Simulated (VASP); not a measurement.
Here is a VASP 6.6.1 calculation.

The input INCAR:

```
SYSTEM = FeB2
PREC     = Accurate       ! precision mode
ENCUT    = 520            ! plane-wave cutoff, eV
EDIFF    = 1E-7           ! SCF threshold, eV
ISMEAR   = -1             ! smearing method
SIGMA    = 0.1            ! smearing width, eV
LREAL    = .False.        ! projectors in reciprocal space
LASPH    = .True.         ! aspherical terms in the spheres
NELM     = 60             ! most SCF steps
ALGO     = Normal         ! electronic algorithm
ISIF     = 2              ! what is computed and relaxed
LWAVE    = .False.        ! write WAVECAR
LCHARG   = .False.        ! write CHGCAR
GGA      = PE             ! functional
NBANDS   = 23             ! bands
```

File KPOINTS:

```
Automatic mesh
0
Gamma
  5 7 5
  0 0 0
```

File POSCAR:

```
FeB2
1.0
   -3.0450011500      0.0000000000     -3.0350000000
    1.5225005700     -2.6370483500      0.0000000000
   -3.0450011500      0.0000000000      3.0350000000
B Fe
4 2
Direct
    0.5833333300      0.3333333300      0.0833333300
    0.0833333300      0.3333333300      0.5833333300
    0.9166666700      0.6666666700      0.4166666700
    0.4166666700      0.6666666700      0.9166666700
    0.0000000000      0.0000000000      0.0000000000
    0.5000000000      0.0000000000      0.5000000000
```

Potentials or basis: VASP PAW PBE potentials, release 64 (B, Fe).

Command:

```sh
$ cat potpaw_PBE.64/B/POTCAR potpaw_PBE.64/Fe/POTCAR > POTCAR
$ mpirun -np 1 vasp_std > vasp.out
```

Question: Predict the pressure.

Answer: -22.5 GPa.

Question: What does it give for the largest force?

Answer: 0.012 eV/Å.

Question: Estimate the band gap on the k mesh.

Answer: None (metal or under the smearing width).

Stress tensor (GPa, compression positive):
```
-21.98   0.04   0.00
  0.04 -22.04   0.00
  0.00   0.00 -23.52
```

Caveat: so large a pressure means that the cell lies far from this level's equilibrium, or that cutoff or potentials fall short. Spin polarisation is off, so any magnetic state and its effect on volume and gap are missing.

The PBE single point behind this (6 atoms in its input) took 37 s on one MPI rank of Intel Xeon Platinum 8488C (Sapphire Rapids). The host was shared with other jobs, which can slow a run.
